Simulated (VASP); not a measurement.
# CsLuS2 (R-3m) in VASP: further runs

The runs below take CsLuS2 through single point, with PBEsol.

Everything below comes from runs of VASP 6.6.1. Logs are shortened: lines on timing, memory, paths and dates and some standing lists are left out, and cuts for length are marked.

## (1) The cell of the first run

Symmetry: R-3m, No. 166, trigonal system. The conventional cell has a = 3.861 Å, b = 3.861 Å, c = 23.342 Å, α = 90.00°, β = 90.00°, γ = 120.00°. Within 4.5 Å of Cs (site symmetry -3m) lie 6 S at 3.31 Å and 6 Cs at 3.86 Å and 6 Lu at 4.48 Å. Lu (site symmetry -3m) has 6 S at 2.65 Å within 3.5 Å. S (site symmetry 3m) has 3 Lu at 2.65 Å and 3 Cs at 3.31 Å within 3.5 Å.

## (2) Single point, PBEsol (25.12 Å³/atom)

Input file INCAR:

```
SYSTEM = CsLuS2
PREC = Accurate ; ENCUT = 520
EDIFF = 1E-7 ; ISMEAR = 0
SIGMA = 0.02 ; LREAL = .FALSE.
LASPH = .TRUE. ; NELM = 80
ALGO = Normal ; ISIF = 2
LWAVE = .FALSE. ; LCHARG = .TRUE.
GGA = PS ; LELF = .TRUE.
LVHAR = .TRUE. ; NBANDS = 31
```

Input file KPOINTS:

```
regular mesh
0
G
  9 9 9
  0 0 0
```

Input file POSCAR:

```
CsLuS2
1.0
    1.9306778568      1.1146773803      7.7807285307
   -1.9306778568      1.1146773803      7.7807285307
    0.0000000000     -2.2293547607      7.7807285307
Cs Lu S
1 1 2
Direct
    1.0000000000      0.0000000000      0.0000000000
    0.5000000000      0.5000000000      0.5000000000
    0.7716539985      0.7716539985      0.7716539985
    0.2283460015      0.2283460015      0.2283460015
```

Potentials or basis: VASP PAW PBE potentials, release 64 (Cs_sv, Lu, S).

Launch:

```
> cat potpaw_PBE.64/Cs_sv/POTCAR potpaw_PBE.64/Lu/POTCAR potpaw_PBE.64/S/POTCAR > POTCAR
> mpirun -np 1 vasp_std > vasp.out
```

OUTCAR:

```text
SYSTEM = CsLuS2
   PREC = Accurate
   ENCUT = 520
   EDIFF = 1E-7
   ISMEAR = 0
   LREAL = .FALSE.
   LASPH = .TRUE.
   NELM = 80
   ISIF = 2
   GGA = PS

 ion  position               nearest neighbor table
   1  0.000  0.000  0.000-
   2  0.500  0.500  0.500-   4 2.65   3 2.65   4 2.65   4 2.65   3 2.65   3 2.65
   3  0.772  0.772  0.772-   2 2.65   2 2.65   2 2.65
   4  0.228  0.228  0.228-   2 2.65   2 2.65   2 2.65

  LATTYP: Found a trigonal (rhomboedric) cell.
 ALAT       =     8.0938099259
 COS(alpha) =     0.8861996430

  Lattice vectors:

 A1 = (   1.9306778568,   1.1146773803,   7.7807285307)
 A2 = (  -1.9306778568,   1.1146773803,   7.7807285307)
 A3 = (   0.0000000000,  -2.2293547607,   7.7807285307)

Analysis of symmetry for initial positions (statically):
=====================================================================
 Subroutine PRICEL returns:
 Original cell was already a primitive cell.

 Routine SETGRP: Setting up the symmetry group for a
 trigonal (rhombohedral) supercell.

 Subroutine GETGRP returns: Found 12 space group operations
 (whereof 12 operations were pure point group operations)
 out of a pool of 12 trial point group operations.

The static configuration has the point symmetry D_3d.

Analysis of symmetry for dynamics (positions and initial velocities):
=====================================================================
 Subroutine PRICEL returns:
 Original cell was already a primitive cell.

 Routine SETGRP: Setting up the symmetry group for a
 trigonal (rhombohedral) supercell.

 Subroutine GETGRP returns: Found 12 space group operations
 (whereof 12 operations were pure point group operations)
 out of a pool of 12 trial point group operations.

The dynamic configuration has the point symmetry D_3d.

 Subroutine INISYM returns: Found 12 space group operations
 (whereof 12 operations are pure point group operations),
 and found     1 'primitive' translations

----------------------------------------------------------------------------------------

                                     Primitive cell

  volume of cell :     100.4686

  direct lattice vectors                    reciprocal lattice vectors
     1.930677857  1.114677380  7.780728531     0.258976400  0.149520094  0.042840890
    -1.930677857  1.114677380  7.780728531    -0.258976400  0.149520094  0.042840890
[... 82 lines left out ...]
   ICHARG =      2    charge: 1-file 2-atom 10-const
   ISPIN  =      1    spin polarized calculation?
   LNONCOLLINEAR =      F non collinear calculations
   LSORBIT =      F    spin-orbit coupling
   LASPH  =      T    aspherical Exc in radial PAW
   ENCUT  =  520.0 eV  38.22 Ry    6.18 a.u.  15.05 15.05 15.05*2*pi/ulx,y,z
   NELM   =     80;   NELMIN=  2; NELMDL= -5     # of ELM steps
   EDIFF  = 0.1E-06   stopping-criterion for ELM
   LREAL  =      F    real-space projection
   EDIFFG = 0.1E-05   stopping-criterion for IOM
   NSW    =      0    number of steps for IOM
   IBRION =     -1    ionic relax: 0-MD 1-quasi-New 2-CG
   NFREE  =      0    steps in history (QN), initial steepest desc. (CG)
   ISIF   =      2    stress and relaxation
   ISYM   =      2    0-nonsym 1-usesym 2-fastsym
   POTIM  = 0.5000    time-step for ionic-motion
   TEBEG  =    0.0;   TEEND  =   0.0 temperature during run
   PSTRESS=    0.0 pullay stress
   NELECT =      46.0000    total number of electrons
   NUPDOWN=      -1.0000    fix difference up-down
   EMIN   =  10.00;   EMAX   =-10.00  energy-range for DOS
   EFERMI =   0.00;   METHOD = LEGACY
   ISMEAR =     0;   SIGMA  =   0.02  broadening in eV -4-tet -1-fermi 0-gaus
   EFERMI_NEDOS =   21; number of points for ismear=-14 and -15
   IALGO  =     38    algorithm
   IMIX   =      4    mixing-type and parameters
     AMIX     =   0.40;   BMIX     =  1.00
     AMIX_MAG =   1.60;   BMIX_MAG =  1.00
  volume/ion in A,a.u.               =      25.12       169.50
  Fermi-wavevector in a.u.,A,eV,Ry     =   1.261781  2.384420 21.661712  1.592091
  Thomas-Fermi vector in A             =   2.395223
   LORBIT       =      0    0 simple, 1 ext, 2 COOP (PROOUT), +10 PAW based schemes
   GGA     = PS    functional components
   LHFCALC =     F    Hartree Fock is set to
   AEXX    =    0.0000 exact exchange contribution
   IVDW    =     0    specifies the selected vdW correction
   LEPSILON=     F    determine dielectric tensor
   LRPA    =     F    only Hartree local field effects (RPA)
 non-spin polarized calculation
 Gauss-broadening in eV      SIGMA  =   0.02
  energy-cutoff  :      520.00
  volume of cell :      100.47
 maximum number of plane-waves:      2723
   NGX = 31   NGY = 31   NGZ = 31

 number of electron      45.9999998 magnetization

 Free energy of the ion-electron system (eV)
  ---------------------------------------------------
  ext. energy  EPLUGINS =         0.00000000
  ---------------------------------------------------
  free energy    TOTEN  =       -21.91619013 eV

  energy without entropy =      -21.91619013  energy(sigma->0) =      -21.91619013

 E-fermi :   3.0761     XC(G=0): -10.0507

 val. band max:        2.8892974624   @ k =   0.0000   0.0000   0.0000
 cond. band min:       4.5555724064   @ k =  -0.4444  -0.4444   0.1111
 fundamental gap:      1.6662749440
 Fermi energy:         3.0761410725

 k-point     1 :       0.0000    0.0000    0.0000
  band No.  band energies     occupation
      1     -51.9145      2.00000
      2     -22.6849      2.00000
      3     -22.5580      2.00000
      4     -22.5580      2.00000
      5     -18.3867      2.00000
      6      -9.1260      2.00000
[... 805 lines left out ...]
     30       9.2965      0.00000
     31       9.5235      0.00000

 [... further k-points ...]
[... 5 lines left out ...]
  --------------------------------------------------------------------------------------
  -------------------------------------------------------------------------------------
  Total        2.2644652      2.2644652      2.2549890      0.0000000     -0.0000000      0.0000000
  in kB       36.1115164     36.1115164     35.9603990      0.0000000     -0.0000000      0.0000000
  external PRESSURE =      36.0611439 kB  Pullay stress =       0.0000000 kB

 VOLUME and BASIS-vectors are now :
 -----------------------------------------------------------------------------
  energy-cutoff  :      520.00
  volume of cell :      100.47
      direct lattice vectors                 reciprocal lattice vectors
     1.930677857  1.114677380  7.780728531     0.258976400  0.149520094  0.042840890
    -1.930677857  1.114677380  7.780728531    -0.258976400  0.149520094  0.042840890
     0.000000000 -2.229354761  7.780728531     0.000000000 -0.299040188  0.042840890

 POSITION                                       TOTAL-FORCE (eV/Angst)
 -----------------------------------------------------------------------------------
      0.00000      0.00000      0.00000         0.000000      0.000000     -0.000000
      0.00000     -0.00000     11.67109         0.000000      0.000000     -0.000000
      0.00000     -0.00000     18.01209         0.000000      0.000000     -0.017269
      0.00000     -0.00000      5.33009         0.000000     -0.000000      0.017269
 -----------------------------------------------------------------------------------
    total drift:                               -0.000000      0.000000     -0.000000

  FREE ENERGIE OF THE ION-ELECTRON SYSTEM (eV)
  ---------------------------------------------------
  free  energy   TOTEN  =       -21.9161901258 eV

  energy  without entropy=      -21.9161901258  energy(sigma->0) =      -21.91619013
```

Wall time 13 min (1 thread of Intel Xeon Platinum 8559C (Emerald Rapids), shared host); peak memory 0.68 GiB.

What came out:

```yaml
Free_energy: -21.9162 eV
Pressure: 3.6 GPa
Largest_force: 0.017 eV/Å
Band_gap_on_the_k_mesh: 1.67 eV (least direct gap 2.42 eV)
```

Forces on the atoms (eV/Å):
```
Cs   0.000  0.000  0.000
Lu   0.000  0.000  0.000
S    0.000  0.000 -0.017
S    0.000  0.000  0.017
```

Caveat: the cell stands under pressure; the PAW data sets were made with another functional, which shifts forces and pressure a little; spin-orbit coupling is left out, which moves the levels of the heavy elements.

## (3) Single point, PBEsol

This run uses another cell than the first one, of 25.92 Å³/atom.

Input file INCAR:

```
  ALGO = Normal
  EDIFF = 1E-7
  ENCUT = 520
  GGA = PS
  ISIF = 2
  ISMEAR = 0
  LASPH = True
  LCHARG = False
  LREAL = False
  LWAVE = False
  NBANDS = 31
  NELM = 80
  PREC = Accurate
  SIGMA = 0.01
```

Input file KPOINTS:

```
k-points
0
Gamma
  9 9 9
```

Input file POSCAR:

```
CsLuS2
1.0
    1.9535702757      1.1278943245      7.8419794086
   -1.9535702757      1.1278943245      7.8419794086
    0.0000000000     -2.2557886491      7.8419794086
Cs Lu S
1 1 2
Direct
    1.0000000000      0.0000000000      0.0000000000
    0.5000000000      0.5000000000      0.5000000000
    0.7723222525      0.7723222525      0.7723222525
    0.2276777475      0.2276777475      0.2276777475
```

Potentials or basis: VASP PAW PBE potentials, release 64 (Cs_sv, Lu, S).

Launch:

```
> cat potpaw_PBE.64/Cs_sv/POTCAR potpaw_PBE.64/Lu/POTCAR potpaw_PBE.64/S/POTCAR > POTCAR
> mpirun -np 1 vasp_std > vasp.out
```

Wall time 16 min (1 thread of Intel Xeon Platinum 8559C (Emerald Rapids), shared host); peak memory 0.76 GiB.

It converged, with:

```
Free energy            : -21.9700 eV
Pressure               : 1.8 GPa
Largest force          : 0.018 eV/Å
Band gap on the k mesh : 1.77 eV (least direct gap 2.49 eV)
```

Forces on the atoms (eV/Å):
```
Cs   0.000  0.000  0.000
Lu   0.000  0.000  0.000
S    0.000  0.000 -0.018
S    0.000  0.000  0.018
```

Levels at points of the mesh, in eV from the valence-band top:
| k point | band 20 | band 21 | band 22 | band 23 | band 24 | band 25 | band 26 | band 27 |
| --- | --- | --- | --- | --- | --- | --- | --- | --- |
| (0.00, 0.00, 0.00) | -1.85 | -0.11 | 0.00 | 0.00 | 2.74 | 3.62 | 3.62 | 3.71 |

Caveat: the PAW data sets were made with another functional, which shifts forces and pressure a little; spin-orbit coupling is left out, which moves the levels of the heavy elements. A k mesh can miss the band edges.
